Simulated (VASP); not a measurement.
# Cs7RbSn8I24 (a cell with a defect) in VASP: single point with LDA

Aim: the single point of Cs7RbSn8I24 (a cell with a defect) with LDA.

Everything below comes from runs of VASP 6.6.1. Logs are shortened: lines on timing, memory, paths and dates and some standing lists are left out, and cuts for length are marked.

## 1. The cell of the first run

The cell holds a defect, 40 atoms: a = 12.572 Å, b = 12.572 Å, c = 12.572 Å, α = 90.00°, β = 90.00°, γ = 90.00°.

## 2. Single point, LDA

The input, INCAR:

```
SYSTEM = Cs7RbSn8I24
PREC = Accurate ; ENCUT = 520
EDIFF = 1E-7 ; ISMEAR = 0
SIGMA = 0.01 ; LREAL = Auto
LASPH = .TRUE. ; NELM = 80
ALGO = Normal ; ISIF = 2
LWAVE = .FALSE. ; LCHARG = .FALSE.
GGA = CA ; NBANDS = 202
KPAR = 2 ; NCORE = 2
```

The input, KPOINTS:

```
regular mesh
0
G
  2 2 2
  0 0 0
```

The input, POSCAR:

```
Cs7RbSn8I24
1.0
   12.5724560000      0.0000000000      0.0000000000
    0.0000000000     12.5724560000      0.0000000000
    0.0000000000      0.0000000000     12.5724560000
Rb Cs Sn I
1 7 8 24
Direct
    0.2500000000      0.2500000000      0.2500000000
    0.2500000000      0.2500000000      0.7500000000
    0.2500000000      0.7500000000      0.2500000000
    0.2500000000      0.7500000000      0.7500000000
    0.7500000000      0.2500000000      0.2500000000
    0.7500000000      0.2500000000      0.7500000000
    0.7500000000      0.7500000000      0.2500000000
    0.7500000000      0.7500000000      0.7500000000
    0.0000000000      0.0000000000      0.0000000000
    0.0000000000      0.0000000000      0.5000000000
    0.0000000000      0.5000000000      0.0000000000
    0.0000000000      0.5000000000      0.5000000000
    0.5000000000      0.0000000000      0.0000000000
    0.5000000000      0.0000000000      0.5000000000
    0.5000000000      0.5000000000      0.0000000000
    0.5000000000      0.5000000000      0.5000000000
    0.2500000000      0.0000000000      0.0000000000
    0.2500000000      0.0000000000      0.5000000000
    0.2500000000      0.5000000000      0.0000000000
    0.2500000000      0.5000000000      0.5000000000
    0.7500000000      0.0000000000      0.0000000000
    0.7500000000      0.0000000000      0.5000000000
    0.7500000000      0.5000000000      0.0000000000
    0.7500000000      0.5000000000      0.5000000000
    0.0000000000      0.0000000000      0.2500000000
    0.0000000000      0.0000000000      0.7500000000
    0.0000000000      0.5000000000      0.2500000000
    0.0000000000      0.5000000000      0.7500000000
    0.5000000000      0.0000000000      0.2500000000
    0.5000000000      0.0000000000      0.7500000000
    0.5000000000      0.5000000000      0.2500000000
    0.5000000000      0.5000000000      0.7500000000
    0.0000000000      0.2500000000      0.0000000000
    0.0000000000      0.2500000000      0.5000000000
    0.0000000000      0.7500000000      0.0000000000
    0.0000000000      0.7500000000      0.5000000000
    0.5000000000      0.2500000000      0.0000000000
    0.5000000000      0.2500000000      0.5000000000
    0.5000000000      0.7500000000      0.0000000000
    0.5000000000      0.7500000000      0.5000000000
```

Potentials or basis: VASP PAW LDA potentials, release 64 (Rb_sv, Cs_sv, Sn_d, I).

Launch:

```
$ cat potpaw_LDA.64/Rb_sv/POTCAR potpaw_LDA.64/Cs_sv/POTCAR potpaw_LDA.64/Sn_d/POTCAR potpaw_LDA.64/I/POTCAR > POTCAR
$ mpirun -np 4 vasp_std > vasp.out
```

OUTCAR:

```text
SYSTEM = Cs7RbSn8I24
   PREC = Accurate
   ENCUT = 520
   EDIFF = 1E-7
   ISMEAR = 0
   LREAL = Auto
   LASPH = .TRUE.
   NELM = 80
   ISIF = 2
   GGA = CA

 ion  position               nearest neighbor table
   1  0.250  0.250  0.250-  17 4.45  18 4.45  19 4.45  20 4.45  25 4.45  27 4.45  29 4.45  31 4.45
                            33 4.45  34 4.45  37 4.45  38 4.45
   2  0.250  0.250  0.750-
   3  0.250  0.750  0.250-
   4  0.250  0.750  0.750-
   5  0.750  0.250  0.250-
   6  0.750  0.250  0.750-
   7  0.750  0.750  0.250-
   8  0.750  0.750  0.750-
   9  0.000  0.000  0.000-  17 3.14  21 3.14  25 3.14  26 3.14  33 3.14  35 3.14
  10  0.000  0.000  0.500-  18 3.14  22 3.14  25 3.14  26 3.14  34 3.14  36 3.14
  11  0.000  0.500  0.000-  19 3.14  23 3.14  27 3.14  28 3.14  33 3.14  35 3.14
  12  0.000  0.500  0.500-  20 3.14  24 3.14  27 3.14  28 3.14  34 3.14  36 3.14
  13  0.500  0.000  0.000-  17 3.14  21 3.14  29 3.14  30 3.14  37 3.14  39 3.14
  14  0.500  0.000  0.500-  18 3.14  22 3.14  29 3.14  30 3.14  38 3.14  40 3.14
  15  0.500  0.500  0.000-  19 3.14  23 3.14  31 3.14  32 3.14  37 3.14  39 3.14
  16  0.500  0.500  0.500-  20 3.14  24 3.14  31 3.14  32 3.14  38 3.14  40 3.14
  17  0.250  0.000  0.000-   9 3.14  13 3.14   1 4.45
  18  0.250  0.000  0.500-  10 3.14  14 3.14   1 4.45
  19  0.250  0.500  0.000-  11 3.14  15 3.14   1 4.45
  20  0.250  0.500  0.500-  12 3.14  16 3.14   1 4.45
  21  0.750  0.000  0.000-   9 3.14  13 3.14
  22  0.750  0.000  0.500-  10 3.14  14 3.14
  23  0.750  0.500  0.000-  11 3.14  15 3.14
  24  0.750  0.500  0.500-  12 3.14  16 3.14
  25  0.000  0.000  0.250-   9 3.14  10 3.14   1 4.45
  26  0.000  0.000  0.750-   9 3.14  10 3.14
  27  0.000  0.500  0.250-  11 3.14  12 3.14   1 4.45
  28  0.000  0.500  0.750-  11 3.14  12 3.14
  29  0.500  0.000  0.250-  13 3.14  14 3.14   1 4.45
  30  0.500  0.000  0.750-  13 3.14  14 3.14
  31  0.500  0.500  0.250-  15 3.14  16 3.14   1 4.45
  32  0.500  0.500  0.750-  15 3.14  16 3.14
  33  0.000  0.250  0.000-   9 3.14  11 3.14   1 4.45
  34  0.000  0.250  0.500-  10 3.14  12 3.14   1 4.45
  35  0.000  0.750  0.000-   9 3.14  11 3.14
  36  0.000  0.750  0.500-  10 3.14  12 3.14
  37  0.500  0.250  0.000-  13 3.14  15 3.14   1 4.45
  38  0.500  0.250  0.500-  14 3.14  16 3.14   1 4.45
  39  0.500  0.750  0.000-  13 3.14  15 3.14
  40  0.500  0.750  0.500-  14 3.14  16 3.14

  LATTYP: Found a simple cubic cell.
 ALAT       =    12.5724560000

  Lattice vectors:

 A1 = (  12.5724560000,   0.0000000000,   0.0000000000)
 A2 = (   0.0000000000,  12.5724560000,   0.0000000000)
 A3 = (   0.0000000000,   0.0000000000,  12.5724560000)

Analysis of symmetry for initial positions (statically):
=====================================================================
 Subroutine PRICEL returns:
 Original cell was already a primitive cell.

 Routine SETGRP: Setting up the symmetry group for a
 simple cubic supercell.

 Subroutine GETGRP returns: Found 48 space group operations
 (whereof  6 operations were pure point group operations)
 out of a pool of 48 trial point group operations.

The static configuration has the point symmetry C_3v.
 The point group associated with its full space group is O_h .

Analysis of symmetry for dynamics (positions and initial velocities):
=====================================================================
 Subroutine PRICEL returns:
 Original cell was already a primitive cell.

 Routine SETGRP: Setting up the symmetry group for a
 simple cubic supercell.

 Subroutine GETGRP returns: Found 48 space group operations
 (whereof  6 operations were pure point group operations)
 out of a pool of 48 trial point group operations.

The dynamic configuration has the point symmetry C_3v.
 The point group associated with its full space group is O_h .

 Subroutine INISYM returns: Found 48 space group operations
 (whereof  6 operations are pure point group operations),
 and found     1 'primitive' translations

----------------------------------------------------------------------------------------

                                     Primitive cell

  volume of cell :    1987.2860

  direct lattice vectors                    reciprocal lattice vectors
    12.572456000  0.000000000  0.000000000     0.079538954  0.000000000  0.000000000
     0.000000000 12.572456000  0.000000000     0.000000000  0.079538954  0.000000000
     0.000000000  0.000000000 12.572456000     0.000000000  0.000000000  0.079538954

  length of vectors
    12.572456000 12.572456000 12.572456000     0.079538954  0.079538954  0.079538954

  position of ions in fractional coordinates (direct lattice)
     0.250000000  0.250000000  0.250000000
     0.250000000  0.250000000  0.750000000
     0.250000000  0.750000000  0.250000000
     0.250000000  0.750000000  0.750000000
     0.750000000  0.250000000  0.250000000
     0.750000000  0.250000000  0.750000000
[... 32 lines left out ...]
     0.500000000  0.750000000  0.000000000
     0.500000000  0.750000000  0.500000000

  ion indices of the primitive-cell ions
   primitive index   ion index
                 1           1
                 2           2
                 3           3
                 4           4
                 5           5
                 6           6
[... 32 lines left out ...]
                39          39
                40          40

----------------------------------------------------------------------------------------

 KPOINTS: regular mesh

Automatic generation of k-mesh.
 Grid dimensions read from file:
 generate k-points for:    2    2    2

 Generating k-lattice:

  Cartesian coordinates                     Fractional coordinates (reciprocal lattice)
     0.039769477  0.000000000  0.000000000     0.500000000  0.000000000  0.000000000
     0.000000000  0.039769477  0.000000000     0.000000000  0.500000000  0.000000000
     0.000000000  0.000000000  0.039769477     0.000000000  0.000000000  0.500000000

  Length of vectors
     0.039769477  0.039769477  0.039769477

  Shift w.r.t. Gamma in fractional coordinates (k-lattice)
     0.000000000  0.000000000  0.000000000

 Subroutine IBZKPT returns following result:
 ===========================================

 Found      4 irreducible k-points:

 Following reciprocal coordinates:
            Coordinates               Weight
  0.000000  0.000000  0.000000      1.000000
  0.500000  0.000000  0.000000      3.000000
  0.500000  0.500000  0.000000      3.000000
  0.500000  0.500000  0.500000      1.000000
   k-points           NKPTS =      4   k-points in BZ     NKDIM =      4   number of bands    NBANDS=    202
   number of dos      NEDOS =    301   number of ions     NIONS =     40
   total plane-waves  NPLWV = 884736
   dimension x,y,z NGX =    96 NGY =   96 NGZ =   96
   dimension x,y,z NGXF=   192 NGYF=  192 NGZF=  192
   ions per type =               1   7   8  24
   NGX,Y,Z   is equivalent  to a cutoff of  12.69, 12.69, 12.69 a.u.
   NGXF,Y,Z  is equivalent  to a cutoff of  25.39, 25.39, 25.39 a.u.
 SYSTEM =  Cs7RbSn8I24
   PREC   = accura    normal or accurate (medium, high low for compatibility)
   ISTART =      0    job   : 0-new  1-cont  2-samecut
   ICHARG =      2    charge: 1-file 2-atom 10-const
   ISPIN  =      1    spin polarized calculation?
   LNONCOLLINEAR =      F non collinear calculations
   LSORBIT =      F    spin-orbit coupling
   LASPH  =      T    aspherical Exc in radial PAW
   ENCUT  =  520.0 eV  38.22 Ry    6.18 a.u.  23.38 23.38 23.38*2*pi/ulx,y,z
   NELM   =     80;   NELMIN=  2; NELMDL= -5     # of ELM steps
   EDIFF  = 0.1E-06   stopping-criterion for ELM
   LREAL  =      T    real-space projection
   EDIFFG = 0.1E-05   stopping-criterion for IOM
   NSW    =      0    number of steps for IOM
   IBRION =     -1    ionic relax: 0-MD 1-quasi-New 2-CG
   NFREE  =      0    steps in history (QN), initial steepest desc. (CG)
   ISIF   =      2    stress and relaxation
   ISYM   =      2    0-nonsym 1-usesym 2-fastsym
   POTIM  = 0.5000    time-step for ionic-motion
   TEBEG  =    0.0;   TEEND  =   0.0 temperature during run
   PSTRESS=    0.0 pullay stress
   NELECT =     352.0000    total number of electrons
   NUPDOWN=      -1.0000    fix difference up-down
   EMIN   =  10.00;   EMAX   =-10.00  energy-range for DOS
   EFERMI =   0.00;   METHOD = LEGACY
   ISMEAR =     0;   SIGMA  =   0.01  broadening in eV -4-tet -1-fermi 0-gaus
   EFERMI_NEDOS =   21; number of points for ismear=-14 and -15
   IALGO  =     38    algorithm
   IMIX   =      4    mixing-type and parameters
     AMIX     =   0.40;   BMIX     =  1.00
     AMIX_MAG =   1.60;   BMIX_MAG =  1.00
  volume/ion in A,a.u.               =      49.68       335.27
  Fermi-wavevector in a.u.,A,eV,Ry     =   0.919395  1.737405 11.500837  0.845288
  Thomas-Fermi vector in A             =   2.044584
   LORBIT       =      0    0 simple, 1 ext, 2 COOP (PROOUT), +10 PAW based schemes
   GGA     = CA    functional components
   LHFCALC =     F    Hartree Fock is set to
   AEXX    =    0.0000 exact exchange contribution
   IVDW    =     0    specifies the selected vdW correction
   LEPSILON=     F    determine dielectric tensor
   LRPA    =     F    only Hartree local field effects (RPA)
 non-spin polarized calculation
 Gauss-broadening in eV      SIGMA  =   0.01
  energy-cutoff  :      520.00
  volume of cell :     1987.29
 maximum number of plane-waves:     53643
 NGX is ok and might be reduce to    96
   NGX = 47   NGY = 47   NGZ = 47

 number of electron     351.9999858 magnetization

 Free energy of the ion-electron system (eV)
  ---------------------------------------------------
  ext. energy  EPLUGINS =         0.00000000
  ---------------------------------------------------
  free energy    TOTEN  =      -126.45675356 eV

  energy without entropy =     -126.45675356  energy(sigma->0) =     -126.45675356

 E-fermi :   2.1717     XC(G=0):  -7.7060

 val. band max:        2.1102807567   @ k =   0.0000   0.0000   0.0000
 cond. band min:       2.5318362751   @ k =   0.0000   0.0000   0.0000
 fundamental gap:      0.4215555184
 Fermi energy:         2.1716764160

 k-point     1 :       0.0000    0.0000    0.0000
  band No.  band energies     occupation
      1     -25.4141      2.00000
      2     -19.8899      2.00000
      3     -19.8897      2.00000
      4     -19.8897      2.00000
      5     -19.8891      2.00000
      6     -19.8885      2.00000
[... 753 lines left out ...]
    187       4.6202      0.00000
    188       4.6202      0.00000
 [bands above 188 left out]

------------------------ aborting loop because EDIFF is reached ----------------------------------------

  FORCE on cell =-STRESS in cart. coord.  units (eV):
  Direction    XX          YY          ZZ          XY          YZ          ZX
  --------------------------------------------------------------------------------------
  -------------------------------------------------------------------------------------
  Total      -21.8197505    -21.8197505    -21.8197505      0.0000000     -0.0000000      0.0000000
  in kB      -17.5913832    -17.5913832    -17.5913832      0.0000000     -0.0000000      0.0000000
  external PRESSURE =     -17.5913832 kB  Pullay stress =       0.0000000 kB

 VOLUME and BASIS-vectors are now :
 -----------------------------------------------------------------------------
  energy-cutoff  :      520.00
  volume of cell :     1987.29
      direct lattice vectors                 reciprocal lattice vectors
    12.572456000  0.000000000  0.000000000     0.079538954  0.000000000  0.000000000
     0.000000000 12.572456000  0.000000000     0.000000000  0.079538954  0.000000000
     0.000000000  0.000000000 12.572456000     0.000000000  0.000000000  0.079538954

 POSITION                                       TOTAL-FORCE (eV/Angst)
 -----------------------------------------------------------------------------------
      3.14311      3.14311      3.14311         0.000000      0.000000     -0.000000
      3.14311      3.14311      9.42934         0.000000      0.000000      0.000000
      3.14311      9.42934      3.14311         0.000000      0.000000      0.000000
      3.14311      9.42934      9.42934         0.000000      0.000000     -0.000000
      9.42934      3.14311      3.14311         0.000000      0.000000      0.000000
      9.42934      3.14311      9.42934         0.000000      0.000000     -0.000000
[... 32 lines left out ...]
      6.28623      9.42934      0.00000         0.000233      0.000000     -0.000233
      6.28623      9.42934      6.28623         0.000233      0.000000      0.000233
 -----------------------------------------------------------------------------------
    total drift:                                0.000000     -0.000000      0.000000

  FREE ENERGIE OF THE ION-ELECTRON SYSTEM (eV)
  ---------------------------------------------------
  free  energy   TOTEN  =      -126.4567535553 eV

  energy  without entropy=     -126.4567535553  energy(sigma->0) =     -126.45675356
```

Wall time 15 min (4 MPI ranks of AMD EPYC 9R14 (Zen 4), shared host); peak memory 0.99 GiB.

Results:

```yaml
Free_energy: -126.4568 eV
Pressure: -1.8 GPa
Band_gap_on_the_k_mesh: 0.42 eV
```

Caveat: spin-orbit coupling is left out, which moves the levels of the heavy elements.
